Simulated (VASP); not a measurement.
# Li2RhN2 (P-3m1) in VASP: single point with PBE

Aim: the single point of Li2RhN2 with PBE.

Program: VASP 6.6.1. These are calculated values, not measurements. Logs are shortened: lines on timing, memory, paths and dates and some standing lists are left out, and cuts for length are marked.

### 1 The cell of the first run

It takes space group P-3m1 (No. 164, trigonal). The conventional cell has a = 3.198 Å, b = 3.198 Å, c = 5.090 Å, α = 90.00°, β = 90.00°, γ = 120.00°. Within 2.6 Å of Li (site symmetry 3m) lie 4 N at 1.99 to 2.22 Å and 3 Li at 2.37 Å and 3 Rh at 2.58 Å. Within 2.8 Å of Rh (site symmetry -3m) lie 6 N at 2.13 Å and 6 Li at 2.58 Å. Within 2.6 Å of N (site symmetry 3m) lie 4 Li at 1.99 to 2.22 Å and 3 Rh at 2.13 Å.

### 2 Single point, PBE

File INCAR:

```
ALGO = Normal
EDIFF = 1E-6
ENCUT = 750
GGA = PE
GGA_COMPAT = F
ISIF = 2
ISMEAR = -1
LASPH = T
LCHARG = T
LELF = T
LREAL = F
LVHAR = T
LWAVE = F
NBANDS = 24
NELM = 120
PREC = Accurate
SIGMA = 0.05
```

File KPOINTS:

```
k-points
0
Gamma
  6 6 4
```

File POSCAR:

```
Li2RhN2
1.0
    3.1983130141      0.0000000000      0.0000000000
   -1.5991565070      2.7698203194      0.0000000000
    0.0000000000      0.0000000000      5.0898244007
Li Rh N
2 1 2
Direct
    0.6666666667      0.3333333333      0.3536268371
    0.3333333333      0.6666666667      0.6463731629
    0.0000000000      0.0000000000      0.0000000000
    0.6666666667      0.3333333333      0.7905283334
    0.3333333333      0.6666666667      0.2094716666
```

Potentials or basis: VASP PAW PBE potentials, release 64 (Li_sv, Rh_pv, N).

The run is started by

```
cat potpaw_PBE.64/Li_sv/POTCAR potpaw_PBE.64/Rh_pv/POTCAR potpaw_PBE.64/N/POTCAR > POTCAR
mpirun -np 1 vasp_std > vasp.out
```

OUTCAR:

```text
EDIFF = 1E-6
   ENCUT = 750
   GGA = PE
   ISIF = 2
   ISMEAR = -1
   LASPH = T
   LREAL = F
   NELM = 120
   PREC = Accurate

 ion  position               nearest neighbor table
   1  0.667  0.333  0.354-   5 1.99   5 1.99   5 1.99   2 2.37   2 2.37   2 2.37   3 2.58   3 2.58
                             3 2.58
   2  0.333  0.667  0.646-   4 1.99   4 1.99   4 1.99   1 2.37   1 2.37   1 2.37   3 2.58   3 2.58
                             3 2.58
   3  0.000  0.000  0.000-   4 2.13   5 2.13   5 2.13   4 2.13   4 2.13   5 2.13   1 2.58   2 2.58
                             2 2.58   1 2.58   2 2.58   1 2.58
   4  0.667  0.333  0.791-   2 1.99   2 1.99   2 1.99   3 2.13   3 2.13   3 2.13
   5  0.333  0.667  0.209-   1 1.99   1 1.99   1 1.99   3 2.13   3 2.13   3 2.13

  LATTYP: Found a hexagonal cell.
 ALAT       =     3.1983130141
 C/A-ratio  =     1.5914090892

  Lattice vectors:

 A1 = (   3.1983130141,   0.0000000000,   0.0000000000)
 A2 = (  -1.5991565070,   2.7698203194,   0.0000000000)
 A3 = (   0.0000000000,   0.0000000000,   5.0898244007)

Analysis of symmetry for initial positions (statically):
=====================================================================
 Subroutine PRICEL returns:
 Original cell was already a primitive cell.

 Routine SETGRP: Setting up the symmetry group for a
 hexagonal supercell.

 Subroutine GETGRP returns: Found 12 space group operations
 (whereof 12 operations were pure point group operations)
 out of a pool of 24 trial point group operations.

The static configuration has the point symmetry D_3d.

Analysis of symmetry for dynamics (positions and initial velocities):
=====================================================================
 Subroutine PRICEL returns:
 Original cell was already a primitive cell.

 Routine SETGRP: Setting up the symmetry group for a
 hexagonal supercell.

 Subroutine GETGRP returns: Found 12 space group operations
 (whereof 12 operations were pure point group operations)
 out of a pool of 24 trial point group operations.

The dynamic configuration has the point symmetry D_3d.

 Subroutine INISYM returns: Found 12 space group operations
 (whereof 12 operations are pure point group operations),
 and found     1 'primitive' translations

----------------------------------------------------------------------------------------

                                     Primitive cell

  volume of cell :      45.0895

  direct lattice vectors                    reciprocal lattice vectors
     3.198313014  0.000000000  0.000000000     0.312664832  0.180517125  0.000000000
    -1.599156507  2.769820319  0.000000000     0.000000000  0.361034249  0.000000000
     0.000000000  0.000000000  5.089824401     0.000000000  0.000000000  0.196470432

  length of vectors
     3.198313014  3.198313014  5.089824401     0.361034249  0.361034249  0.196470432

  position of ions in fractional coordinates (direct lattice)
     0.666666667  0.333333333  0.353626837
     0.333333333  0.666666667  0.646373163
     0.000000000  0.000000000  0.000000000
     0.666666667  0.333333333  0.790528333
     0.333333333  0.666666667  0.209471667

  ion indices of the primitive-cell ions
   primitive index   ion index
                 1           1
                 2           2
                 3           3
                 4           4
                 5           5

----------------------------------------------------------------------------------------

 KPOINTS: k-points

Automatic generation of k-mesh.
 Grid dimensions read from file:
 generate k-points for:    6    6    4

 Generating k-lattice:

  Cartesian coordinates                     Fractional coordinates (reciprocal lattice)
     0.052110805  0.030086187  0.000000000     0.166666667  0.000000000  0.000000000
     0.000000000  0.060172375  0.000000000     0.000000000  0.166666667  0.000000000
     0.000000000  0.000000000  0.049117608     0.000000000  0.000000000  0.250000000

  Length of vectors
     0.060172375  0.060172375  0.049117608

  Shift w.r.t. Gamma in fractional coordinates (k-lattice)
     0.000000000  0.000000000  0.000000000

 Subroutine IBZKPT returns following result:
 ===========================================

 Found     24 irreducible k-points:

 Following reciprocal coordinates:
            Coordinates               Weight
  0.000000  0.000000  0.000000      1.000000
  0.166667 -0.000000  0.000000      6.000000
  0.333333  0.000000  0.000000      6.000000
  0.500000 -0.000000  0.000000      3.000000
  0.166667  0.166667  0.000000      6.000000
  0.333333  0.166667  0.000000     12.000000
[... 16 lines left out ...]
  0.333333  0.166667  0.500000     12.000000
  0.333333  0.333333  0.500000      2.000000
   k-points           NKPTS =     24   k-points in BZ     NKDIM =     24   number of bands    NBANDS=     24
   number of dos      NEDOS =    301   number of ions     NIONS =      5
   total plane-waves  NPLWV =  43200
   dimension x,y,z NGX =    30 NGY =   30 NGZ =   48
   dimension x,y,z NGXF=    60 NGYF=   60 NGZF=   96
   ions per type =               2   1   2
   NGX,Y,Z   is equivalent  to a cutoff of  15.59, 15.59, 15.68 a.u.
   NGXF,Y,Z  is equivalent  to a cutoff of  31.19, 31.19, 31.36 a.u.
 SYSTEM =  unknown system
   PREC   = accura    normal or accurate (medium, high low for compatibility)
   ISTART =      0    job   : 0-new  1-cont  2-samecut
   ICHARG =      2    charge: 1-file 2-atom 10-const
   ISPIN  =      1    spin polarized calculation?
   LNONCOLLINEAR =      F non collinear calculations
   LSORBIT =      F    spin-orbit coupling
   LASPH  =      T    aspherical Exc in radial PAW
   ENCUT  =  750.0 eV  55.12 Ry    7.42 a.u.   7.14  7.14 11.37*2*pi/ulx,y,z
   NELM   =    120;   NELMIN=  2; NELMDL= -5     # of ELM steps
   EDIFF  = 0.1E-05   stopping-criterion for ELM
   LREAL  =      F    real-space projection
   EDIFFG = 0.1E-04   stopping-criterion for IOM
   NSW    =      0    number of steps for IOM
   IBRION =     -1    ionic relax: 0-MD 1-quasi-New 2-CG
   NFREE  =      0    steps in history (QN), initial steepest desc. (CG)
   ISIF   =      2    stress and relaxation
   ISYM   =      2    0-nonsym 1-usesym 2-fastsym
   POTIM  = 0.5000    time-step for ionic-motion
   TEBEG  =    0.0;   TEEND  =   0.0 temperature during run
   PSTRESS=    0.0 pullay stress
   NELECT =      31.0000    total number of electrons
   NUPDOWN=      -1.0000    fix difference up-down
   EMIN   =  10.00;   EMAX   =-10.00  energy-range for DOS
   EFERMI =   0.00;   METHOD = LEGACY
   ISMEAR =    -1;   SIGMA  =   0.05  broadening in eV -4-tet -1-fermi 0-gaus
   EFERMI_NEDOS =   21; number of points for ismear=-14 and -15
   IALGO  =     38    algorithm
   IMIX   =      4    mixing-type and parameters
     AMIX     =   0.40;   BMIX     =  1.00
     AMIX_MAG =   1.60;   BMIX_MAG =  1.00
  volume/ion in A,a.u.               =       9.02        60.86
  Fermi-wavevector in a.u.,A,eV,Ry     =   1.444897  2.730460 28.405262  2.087728
  Thomas-Fermi vector in A             =   2.563140
   LORBIT       =      0    0 simple, 1 ext, 2 COOP (PROOUT), +10 PAW based schemes
   GGA     = PE    functional components
   LHFCALC =     F    Hartree Fock is set to
   AEXX    =    0.0000 exact exchange contribution
   IVDW    =     0    specifies the selected vdW correction
   LEPSILON=     F    determine dielectric tensor
   LRPA    =     F    only Hartree local field effects (RPA)
 non-spin polarized calculation
  energy-cutoff  :      750.00
  volume of cell :       45.09
 maximum number of plane-waves:      2124
 NGX is ok and might be reduce to    30
   NGX = 15   NGY = 15   NGZ = 23

 number of electron      31.0000008 magnetization

 Free energy of the ion-electron system (eV)
  ---------------------------------------------------
  ext. energy  EPLUGINS =         0.00000000
  ---------------------------------------------------
  free energy    TOTEN  =       -28.17281171 eV

  energy without entropy =      -28.14712670  energy(sigma->0) =      -28.15996921

 E-fermi :   6.4713     XC(G=0): -11.5650

 val. band max:        6.4115560155   @ k =   0.1667  -0.0000   0.0000
 cond. band min:       6.5153320362   @ k =   0.0000   0.0000   0.2500
 fundamental gap:      0.1037760207
 Fermi energy:         6.4712511866

 k-point     1 :       0.0000    0.0000    0.0000
  band No.  band energies     occupation
      1     -40.4152      2.00000
      2     -40.3603      2.00000
      3     -40.3603      2.00000
      4     -38.3399      2.00000
      5     -38.2040      2.00000
      6      -8.6532      2.00000
[... 16 lines left out ...]
     23      17.8054      0.00000
     24      19.9208      0.00000

 k-point     2 :       0.1667   -0.0000    0.0000
  band No.  band energies     occupation
      1     -40.4101      2.00000
      2     -40.3868      2.00000
      3     -40.3665      2.00000
      4     -38.3285      2.00000
      5     -38.2103      2.00000
      6      -8.3511      2.00000
[... 16 lines left out ...]
     23      18.2830      0.00000
     24      19.4264      0.00000

 k-point     3 :       0.3333    0.0000    0.0000
  band No.  band energies     occupation
      1     -40.4394      2.00000
      2     -40.3999      2.00000
      3     -40.3788      2.00000
      4     -38.3012      2.00000
      5     -38.2273      2.00000
      6      -7.7058      2.00000
[... 16 lines left out ...]
     23      17.6241      0.00000
     24      18.6051      0.00000
[... 514 lines left out ...]
 k-point    23 :       0.3333    0.1667    0.5000
  band No.  band energies     occupation
      1     -40.4517      2.00000
      2     -40.3987      2.00000
      3     -40.3949      2.00000
      4     -38.2839      2.00000
      5     -38.2397      2.00000
      6      -7.3808      2.00000
[... 16 lines left out ...]
     23      19.1297      0.00000
     24      19.7942      0.00000

 k-point    24 :       0.3333    0.3333    0.5000
  band No.  band energies     occupation
      1     -40.4333      2.00000
      2     -40.4333      2.00000
      3     -40.3923      2.00000
      4     -38.2606      2.00000
      5     -38.2606      2.00000
      6      -7.1821      2.00000
[... 16 lines left out ...]
     23      19.7323      0.00000
     24      19.7323      0.00000

------------------------ aborting loop because EDIFF is reached ----------------------------------------

  FORCE on cell =-STRESS in cart. coord.  units (eV):
  Direction    XX          YY          ZZ          XY          YZ          ZX
  --------------------------------------------------------------------------------------
  -------------------------------------------------------------------------------------
  Total       -0.0169334     -0.0169334     -0.0440887     -0.0000000      0.0000000      0.0000000
  in kB       -0.6016999     -0.6016999     -1.5666164     -0.0000000      0.0000000      0.0000000
  external PRESSURE =      -0.9233387 kB  Pullay stress =       0.0000000 kB

 VOLUME and BASIS-vectors are now :
 -----------------------------------------------------------------------------
  energy-cutoff  :      750.00
  volume of cell :       45.09
      direct lattice vectors                 reciprocal lattice vectors
     3.198313014  0.000000000  0.000000000     0.312664832  0.180517125  0.000000000
    -1.599156507  2.769820319  0.000000000     0.000000000  0.361034249  0.000000000
     0.000000000  0.000000000  5.089824401     0.000000000  0.000000000  0.196470432

 POSITION                                       TOTAL-FORCE (eV/Angst)
 -----------------------------------------------------------------------------------
      1.59916      0.92327      1.79990        -0.000000      0.000000      0.004257
     -0.00000      1.84655      3.28993         0.000000     -0.000000     -0.004257
      0.00000      0.00000      0.00000         0.000000      0.000000      0.000000
      1.59916      0.92327      4.02365        -0.000000     -0.000000      0.003697
     -0.00000      1.84655      1.06617         0.000000      0.000000     -0.003697
 -----------------------------------------------------------------------------------
    total drift:                                0.000000      0.000000     -0.000000

  FREE ENERGIE OF THE ION-ELECTRON SYSTEM (eV)
  ---------------------------------------------------
  free  energy   TOTEN  =       -28.1728117139 eV

  energy  without entropy=      -28.1471267002  energy(sigma->0) =      -28.15996921
```

Run time: 80 s. Hardware: 1 thread of Intel Xeon (Emerald Rapids), shared host; peak memory 0.22 GiB.

Results:

- Free energy: -28.1728 eV
- Pressure: -0.1 GPa
- Largest force: 0.004 eV/Å
- Band gap on the k mesh: zero (an odd number of electrons rules out a gap without spin polarisation)

Forces on the atoms (eV/Å):
```
Li   0.000  0.000  0.004
Li   0.000  0.000 -0.004
Rh   0.000  0.000  0.000
N    0.000  0.000  0.004
N    0.000  0.000 -0.004
```

Levels at points of the mesh, in eV from the Fermi level:
| k point | band 14 | band 15 | band 16 | band 17 | band 18 | band 19 |
| --- | --- | --- | --- | --- | --- | --- |
| (0.00, 0.00, 0.00) | -0.86 | -0.65 | -0.48 | 3.03 | 3.03 | 4.82 |
| (0.50, 0.00, 0.00) | -1.57 | -1.30 | -0.50 | 2.65 | 3.16 | 6.66 |
| (0.00, 0.00, 0.50) | -1.04 | -1.04 | 0.23 | 3.33 | 3.33 | 6.10 |
| (0.50, 0.00, 0.50) | -1.45 | -1.30 | -0.61 | 2.70 | 2.75 | 4.59 |

Caveat: the k points lie up to 0.38 Å⁻¹ apart, too coarse for converged energies and pressures of a metal.

The gap in the log of VASP goes by the Fermi energy; the results here count the filled bands.